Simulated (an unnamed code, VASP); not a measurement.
## Ba4Ta2O9 (P2_1/c) in two plane-wave programs

Aim: how closely do two programs agree when they are given the same cell, functional and k mesh? The structure shown is the end of the unnamed-code relaxation below.

Main program and level: unnamed code; plane waves, with VASP 6.6.1 beside it; PBEsol.

**1. Starting point**

The cell holds 60 atoms: 16 Ba, 8 Ta and 36 O. Its edges and angles: a = 6.047 Å, b = 16.449 Å, c = 12.093 Å, α = 90.0°, β = 120.0°, γ = 90.0°.

**2. The unnamed code: relaxation, PBEsol**

The unnamed code runs on its default PAW (the set named soft_2) files.

This run makes the geometry at which the two programs are then compared.

Contents of input.yaml:

```yaml
crystal:
  lattice:
    - [6.1841874, 0.0, 0.0]
    - [0.0, 16.639618, 0.0]
    - [-6.1848262, 0.0, 10.7015172]
  atoms:
    - { symbol: Ba, position: [0.998177, 0.747725, 0.500721] }
    - { symbol: Ba, position: [0.001823, 0.247725, 0.999279] }
    - { symbol: Ba, position: [0.001823, 0.252275, 0.499279] }
    - { symbol: Ba, position: [0.998177, 0.752275, 0.000721] }
    - { symbol: Ba, position: [0.675838, 0.633896, 0.171618] }
    - { symbol: Ba, position: [0.324162, 0.133896, 0.328382] }
    - { symbol: Ba, position: [0.324162, 0.366104, 0.828382] }
    - { symbol: Ba, position: [0.675838, 0.866104, 0.671618] }
    - { symbol: Ba, position: [0.64684, 0.634798, 0.659238] }
    - { symbol: Ba, position: [0.35316, 0.134798, 0.840762] }
    - { symbol: Ba, position: [0.35316, 0.365202, 0.340762] }
    - { symbol: Ba, position: [0.64684, 0.865202, 0.159238] }
    - { symbol: Ba, position: [0.0, 0.5, 0.5] }
    - { symbol: Ba, position: [0.0, 0.0, 0.0] }
    - { symbol: Ba, position: [0.0, 0.5, 0.0] }
    - { symbol: Ba, position: [0.0, 0.0, 0.5] }
    - { symbol: Ta, position: [0.678867, 0.346613, 0.164384] }
    - { symbol: Ta, position: [0.321133, 0.846613, 0.335616] }
    - { symbol: Ta, position: [0.321133, 0.653387, 0.835616] }
    - { symbol: Ta, position: [0.678867, 0.153387, 0.664384] }
    - { symbol: Ta, position: [0.66613, 0.335371, 0.66977] }
    - { symbol: Ta, position: [0.33387, 0.835371, 0.83023] }
    - { symbol: Ta, position: [0.33387, 0.664629, 0.33023] }
    - { symbol: Ta, position: [0.66613, 0.164629, 0.16977] }
    - { symbol: O, position: [0.414429, 0.756005, 0.475506] }
    - { symbol: O, position: [0.585571, 0.256005, 0.024494] }
    - { symbol: O, position: [0.585571, 0.243995, 0.524494] }
    - { symbol: O, position: [0.414429, 0.743995, 0.975506] }
    - { symbol: O, position: [0.472303, 0.242562, 0.707349] }
    - { symbol: O, position: [0.527697, 0.742562, 0.792651] }
    - { symbol: O, position: [0.527697, 0.757438, 0.292651] }
    - { symbol: O, position: [0.472303, 0.257438, 0.207349] }
    - { symbol: O, position: [0.041446, 0.749012, 0.733382] }
    - { symbol: O, position: [0.958554, 0.249012, 0.766618] }
    - { symbol: O, position: [0.958554, 0.250988, 0.266618] }
    - { symbol: O, position: [0.041446, 0.750988, 0.233382] }
    - { symbol: O, position: [0.246808, 0.603958, 0.680853] }
    - { symbol: O, position: [0.753192, 0.103958, 0.819147] }
    - { symbol: O, position: [0.753192, 0.396042, 0.319147] }
    - { symbol: O, position: [0.246808, 0.896042, 0.180853] }
    - { symbol: O, position: [0.248844, 0.613795, 0.175439] }
    - { symbol: O, position: [0.751156, 0.113795, 0.324561] }
    - { symbol: O, position: [0.751156, 0.386205, 0.824561] }
    - { symbol: O, position: [0.248844, 0.886205, 0.675439] }
    - { symbol: O, position: [0.929089, 0.106993, 0.636945] }
    - { symbol: O, position: [0.070911, 0.606993, 0.863055] }
    - { symbol: O, position: [0.070911, 0.893007, 0.363055] }
    - { symbol: O, position: [0.929089, 0.393007, 0.136945] }
    - { symbol: O, position: [0.874449, 0.109553, 0.119906] }
    - { symbol: O, position: [0.125551, 0.609553, 0.380094] }
    - { symbol: O, position: [0.125551, 0.890447, 0.880094] }
    - { symbol: O, position: [0.874449, 0.390447, 0.619906] }
    - { symbol: O, position: [0.647838, 0.61426, 0.441212] }
    - { symbol: O, position: [0.352162, 0.11426, 0.058788] }
    - { symbol: O, position: [0.352162, 0.38574, 0.558788] }
    - { symbol: O, position: [0.647838, 0.88574, 0.941212] }
    - { symbol: O, position: [0.608913, 0.594674, 0.950446] }
    - { symbol: O, position: [0.391087, 0.094674, 0.549554] }
    - { symbol: O, position: [0.391087, 0.405326, 0.049554] }
    - { symbol: O, position: [0.608913, 0.905326, 0.450446] }
basis:
  ecutwfc: 420
  xc_grid: 2
hamiltonian:
  xc: pbesol
kpoints:
  mp_grid: { grid: [5, 2, 3] }
scf:
  occupations: { method: fermi_dirac, width: 0.01 }
  max_iter: 150
output:
  forces: true
  stress: true
relax:
  f_tol: 0.01
  max_steps: 60
  cell: {}
checkpoint:
  write: "../pbesol.run"
  compress: false
  write_wavefunctions: false
  write_every: 100000
```

On the command line:

```console
> dft run input.yaml --threads 4 --pin off --max-ram 14131MiB --backend cpu --events-out ev --progress --plain --runs-dir out
```

Numbers of over 12 decimals in the logs are rounded to 6 here.

Log:

```text
Engine: dft, x86_64-unknown-linux-gnu
Pseudopotentials: kind: paw
Pseudopotential: Ba, paw, valence charge 10, recommended cutoff 420 eV (normal), Ba.paw
Pseudopotential: Ta, paw, valence charge 13, recommended cutoff 420 eV (normal), Ta.paw
Pseudopotential: O, paw, valence charge 6, recommended cutoff 420 eV (normal), O.paw
Functional definition: PBEsol
  exchange = pbesol_x
  correlation = pbesol_c
Crystal: 60 atoms, lattice volume = 1101.213 Å³
Basis set: ecut = 420 eV, 21549 PW (Γ), exchange–correlation on 90×240×180 points (8 copies of the dense FFT grid, shifted against one another)
Bands: 300, of which v1, the nominal top of the filled ones, is band 240 counted from 1 (239 counted from 0)
Symmetry: 4 space group operations
Space group: P21/c (ITA 14), of the structure as read, at distance tolerance 1.0e-4 Å
k-points: 16 of 30
Non-local potential: Ba, projectors of the file, l = 0: 3, l = 1: 2, l = 2: 2, l = 3: 2
Non-local potential: Ta, projectors of the file, l = 0: 3, l = 1: 2, l = 2: 2, l = 3: 1
Non-local potential: O, projectors of the file, l = 0: 2, l = 1: 2, l = 2: 1
PAW form: soft (Blöchl's): semilocal exchange-correlation on the pseudo side does not see the compensation charge
PAW frozen core: Ba, regenerated for the run's functional, and the local potential with it (the file was generated under x = pbe(κ = 0.804, μ = 0.219515), c = pbe(β = 0.066725))
PAW frozen core: Ta, regenerated for the run's functional, and the local potential with it (the file was generated under x = pbe(κ = 0.804, μ = 0.219515), c = pbe(β = 0.066725))
PAW frozen core: O, regenerated for the run's functional, and the local potential with it (the file was generated under x = pbe(κ = 0.804, μ = 0.219515), c = pbe(β = 0.066725))
PAW one-centre angular grid: Ba, 194 points (default); XC on 64 Gauss nodes
PAW one-centre angular grid: Ta, 590 points (default); XC on 64 Gauss nodes
PAW one-centre angular grid: O, 110 points (default); XC on 64 Gauss nodes
Initial density: superposition of atomic densities (neutral atoms: chi_scale 0, normalization atom), corrected by the library's trained network
Initial wavefunctions: pseudopotential atomic-orbital guess
Functional: x = pbesol(κ = 0.804, μ = 0.123457), c = pbesol(β = 0.046)
SCF iter   1: F=—  HF=-192533.634778 eV  |F-HF|=—  |Δ(HF+E_count)|=         —  Δρ=1.41e-2  dr2=2.02e0  ethr=1.77e-3  ⟨swp⟩=6.5  Hψ=21484  notcnv=0  defer=428
preconditioner: auto → Resta (q_TF=auto, 2.376 Å⁻¹)  ε∞=4.4  [insulator: Δε(μ)=3.751 eV  Ē_g=11.922 eV  σ=0.010 eV  W_gap=1.00  n_scr=248 (ndim 8)  ℏωp=21.9 eV  f_vac=0.084  D(μ)=0.00/eV (n_scr^D=0)  ε∞_Penn≈4.4]
SCF iter   2: F=—  HF=-192533.237999 eV  |F-HF|=—  |Δ(HF+E_count)|=   3.97e-1  Δρ=4.99e-3  dr2=2.27e-1  ethr=4.21e-4  ⟨swp⟩=2.4  Hψ=8648  notcnv=0  defer=840
SCF iter   3: F=—  HF=-192533.192897 eV  |F-HF|=—  |Δ(HF+E_count)|=   4.51e-2  Δρ=1.08e-3  dr2=1.37e-2  ethr=4.73e-5  ⟨swp⟩=2.4  Hψ=6715  notcnv=0  defer=840
SCF iter   4: F=—  HF=-192533.195749 eV  |F-HF|=—  |Δ(HF+E_count)|=   2.85e-3  Δρ=7.15e-4  dr2=5.56e-3  ethr=2.86e-6  ⟨swp⟩=2.3  Hψ=7922  notcnv=0  defer=840
SCF iter   5: F=—  HF=-192533.194960 eV  |F-HF|=—  |Δ(HF+E_count)|=   7.89e-4  Δρ=1.51e-4  dr2=3.38e-4  ethr=1.16e-6  ⟨swp⟩=2.0  Hψ=6757  notcnv=0  defer=840
SCF iter   6: F=—  HF=-192533.195073 eV  |F-HF|=—  |Δ(HF+E_count)|=   1.13e-4  Δρ=6.55e-5  dr2=8.06e-5  ethr=7.05e-8  ⟨swp⟩=2.0  Hψ=7800  notcnv=0  defer=840
SCF iter   7: F=—  HF=-192533.195138 eV  |F-HF|=—  |Δ(HF+E_count)|=   6.57e-5  Δρ=2.53e-5  dr2=9.75e-6  ethr=1.68e-8  ⟨swp⟩=2.0  Hψ=6251  notcnv=0  defer=840
SCF iter   8: F=—  HF=-192533.195144 eV  |F-HF|=—  |Δ(HF+E_count)|=   5.62e-6  Δρ=3.22e-5  dr2=1.08e-5  ethr=2.03e-9  ⟨swp⟩=2.0  Hψ=7794  notcnv=0  defer=840
SCF iter   9: F=—  HF=-192533.195142 eV  |F-HF|=—  |Δ(HF+E_count)|=   1.65e-6  Δρ=4.19e-6  dr2=3.46e-7  ethr=2.03e-9  ⟨swp⟩=2.0  Hψ=6916  notcnv=0  defer=840
SCF iter  10: F=-192533.195143 eV  HF=-192533.195143 eV  |F-HF|=3.01e-8  |Δ(HF+E_count)|=   5.62e-7  Δρ=1.32e-6  dr2=3.20e-8  ethr=2.08e-11  ⟨swp⟩=4.4  Hψ=16383  notcnv=0
SCF 1 converged in 10 iterations: F = -192533.195143 eV  dr2 = 3.20e-8
  greatest PAW one-centre occupation: 1.000 electrons in one spin orbital (limit 2), on the Ta atom at site 19 (counted from 0), in its partial waves of l = 0
relax step   1: F+E_penalty+E_count = -192533.19514290 eV  Δ(F+E_penalty+E_count) = +0.000e0 eV  max|allowed force component| = 2.594e-1 eV/Å  Δτ_max = 0.0000 Å  P = -5.246 GPa  Ω = 1101.213 Å³  (10 SCF iters, dr2 threshold 1.00e-7 eV, accepted)
Crystal: 60 atoms, lattice volume = 966.652 Å³
Basis set: ecut = 420 eV, 18869 PW (Γ), exchange–correlation on 90×240×180 points (8 copies of the dense FFT grid, shifted against one another)
Initial density: handed on by an earlier stage of this run
[...]
--- Forces (eV/Å), atoms counted from 1 ---
  atom   1  Ba    -0.00026924    -0.00049872     0.00050642
  atom   2  Ba     0.00026924    -0.00049872    -0.00050642
  atom   3  Ba     0.00026924     0.00049872    -0.00050642
  atom   4  Ba    -0.00026924     0.00049872     0.00050642
  atom   5  Ba    -0.00000752    -0.00226871     0.00053534
  atom   6  Ba     0.00000752    -0.00226871    -0.00053534
  atom   7  Ba     0.00000752     0.00226871    -0.00053534
  atom   8  Ba    -0.00000752     0.00226871     0.00053534
  atom   9  Ba    -0.00022611    -0.00231321    -0.00035536
  atom  10  Ba     0.00022611    -0.00231321     0.00035536
  atom  11  Ba     0.00022611     0.00231321     0.00035536
  atom  12  Ba    -0.00022611     0.00231321    -0.00035536
  atom  13  Ba     0.00000000     0.00000000     0.00000000
  atom  14  Ba     0.00000000     0.00000000     0.00000000
  atom  15  Ba     0.00000000     0.00000000     0.00000000
  atom  16  Ba     0.00000000     0.00000000     0.00000000
  atom  17  Ta    -0.00079883     0.00424245     0.00146261
  atom  18  Ta     0.00079883     0.00424245    -0.00146261
  atom  19  Ta     0.00079883    -0.00424245    -0.00146261
  atom  20  Ta    -0.00079883    -0.00424245     0.00146261
  atom  21  Ta    -0.00085957     0.00467258     0.00031816
  atom  22  Ta     0.00085957     0.00467258    -0.00031816
  atom  23  Ta     0.00085957    -0.00467258    -0.00031816
  atom  24  Ta    -0.00085957    -0.00467258     0.00031816
[...]
atom  53  O     -0.00003410    -0.00211208    -0.00123374
  atom  54  O      0.00003410    -0.00211208     0.00123374
  atom  55  O      0.00003410     0.00211208     0.00123374
  atom  56  O     -0.00003410     0.00211208    -0.00123374
  atom  57  O     -0.00004907    -0.00211044    -0.00135284
  atom  58  O      0.00004907    -0.00211044     0.00135284
  atom  59  O      0.00004907     0.00211044     0.00135284
  atom  60  O     -0.00004907     0.00211044    -0.00135284
  max |Σ_I F_I| component: 2.60e-18 eV/Å
--- Stress (GPa, compression-positive) ---
        0.018917       0.000000       0.000602
        0.000000       0.036547      -0.000000
        0.000602      -0.000000       0.018421
  P = ⅓ Tr σ = 0.0246 GPa (0.246 kbar)
--- Relaxed structure (10 steps of the walk, 9 accepted, 2 SCFs on fresh bases) ---
  F+E_penalty+E_count = -192534.32120113 eV   max|allowed force component| = 4.673e-3 eV/Å   (the final SCF, on the basis selected at the relaxed cell)
  cell:  # Å, volume = 1041.6687 Å³
    - [6.046675, 0, 0.000115208]
    - [0, 16.449218, -7.89245084747352e-17]
    - [-6.047100, -5.078468110818775e-17, 10.472803]
  atoms:
    - { symbol: Ba, position: [1.000016, 0.750005, 0.499997] }
    - { symbol: Ba, position: [-1.5729436617206716e-5, 0.250005, 1.000003] }
    - { symbol: Ba, position: [-1.5729436616540582e-5, 0.249995, 0.500003] }
    - { symbol: Ba, position: [1.000016, 0.749995, -2.9190486294018464e-6] }
    - { symbol: Ba, position: [0.666646, 0.635064, 0.166651] }
    - { symbol: Ba, position: [0.333354, 0.135064, 0.333349] }
    - { symbol: Ba, position: [0.333354, 0.364936, 0.833349] }
    - { symbol: Ba, position: [0.666646, 0.864936, 0.666651] }
    - { symbol: Ba, position: [0.666717, 0.635061, 0.666689] }
    - { symbol: Ba, position: [0.333283, 0.135061, 0.833311] }
    - { symbol: Ba, position: [0.333283, 0.364939, 0.333311] }
    - { symbol: Ba, position: [0.666717, 0.864939, 0.166689] }
    - { symbol: Ba, position: [0.0, 0.5, 0.500000] }
    - { symbol: Ba, position: [0, 0, 0] }
    - { symbol: Ba, position: [0, 0.5, 0] }
    - { symbol: Ba, position: [0.0, 0, 0.500000] }
    - { symbol: Ta, position: [0.666633, 0.340497, 0.166665] }
    - { symbol: Ta, position: [0.333367, 0.840497, 0.333335] }
    - { symbol: Ta, position: [0.333367, 0.659503, 0.833335] }
    - { symbol: Ta, position: [0.666633, 0.159503, 0.666665] }
    - { symbol: Ta, position: [0.666661, 0.340518, 0.666656] }
    - { symbol: Ta, position: [0.333339, 0.840518, 0.833344] }
    - { symbol: Ta, position: [0.333339, 0.659482, 0.333344] }
    - { symbol: Ta, position: [0.666661, 0.159482, 0.166656] }
    - { symbol: O, position: [0.425981, 0.749987, 0.477837] }
    - { symbol: O, position: [0.574019, 0.249987, 0.022163] }
    - { symbol: O, position: [0.574019, 0.250013, 0.522163] }
    - { symbol: O, position: [0.425981, 0.750013, 0.977837] }
    - { symbol: O, position: [0.470295, 0.250016, 0.712983] }
    - { symbol: O, position: [0.529705, 0.750016, 0.787017] }
    - { symbol: O, position: [0.529705, 0.749984, 0.287017] }
    - { symbol: O, position: [0.470295, 0.249984, 0.212983] }
    - { symbol: O, position: [0.044367, 0.750003, 0.735150] }
    - { symbol: O, position: [0.955633, 0.250003, 0.764850] }
    - { symbol: O, position: [0.955633, 0.249997, 0.264850] }
    - { symbol: O, position: [0.044367, 0.749997, 0.235150] }
    - { symbol: O, position: [0.249867, 0.608393, 0.676950] }
    - { symbol: O, position: [0.750133, 0.108393, 0.823050] }
    - { symbol: O, position: [0.750133, 0.391607, 0.323050] }
    - { symbol: O, position: [0.249867, 0.891607, 0.176950] }
    - { symbol: O, position: [0.249870, 0.608373, 0.176963] }
    - { symbol: O, position: [0.750130, 0.108373, 0.323037] }
    - { symbol: O, position: [0.750130, 0.391627, 0.823037] }
    - { symbol: O, position: [0.249870, 0.891627, 0.676963] }
    - { symbol: O, position: [0.895849, 0.108380, 0.624896] }
    - { symbol: O, position: [0.104151, 0.608380, 0.875104] }
    - { symbol: O, position: [0.104151, 0.891620, 0.375104] }
    - { symbol: O, position: [0.895849, 0.391620, 0.124896] }
[...]
- { symbol: O, position: [0.646099, 0.608373, 0.447992] }
    - { symbol: O, position: [0.353901, 0.108373, 0.052008] }
    - { symbol: O, position: [0.353901, 0.391627, 0.552008] }
    - { symbol: O, position: [0.646099, 0.891627, 0.947992] }
    - { symbol: O, position: [0.646181, 0.608413, 0.947967] }
    - { symbol: O, position: [0.353819, 0.108413, 0.552033] }
    - { symbol: O, position: [0.353819, 0.391587, 0.052033] }
    - { symbol: O, position: [0.646181, 0.891587, 0.447967] }
```

Wall time 12 min (4 threads of Intel Xeon 6975P-C (Granite Rapids), shared host); peak memory 8.6 GiB.

(Continued in part 2 of 2.)

[Lines on the potential files, build, host, timing and source positions are cut from VASP's logs without a mark.]

[Logs are printed without paths, hosts, clocks, repeated set-up lines and the standing remarks that a program may print on its own settings, such as how far it seeks lower states.]

[Hosts, paths, dates, database ids (printed as entryN), source tags and the programs' standing remarks are cut or masked in the printed files.]

[VASP runs that did not converge can be left out without a line of their own.]
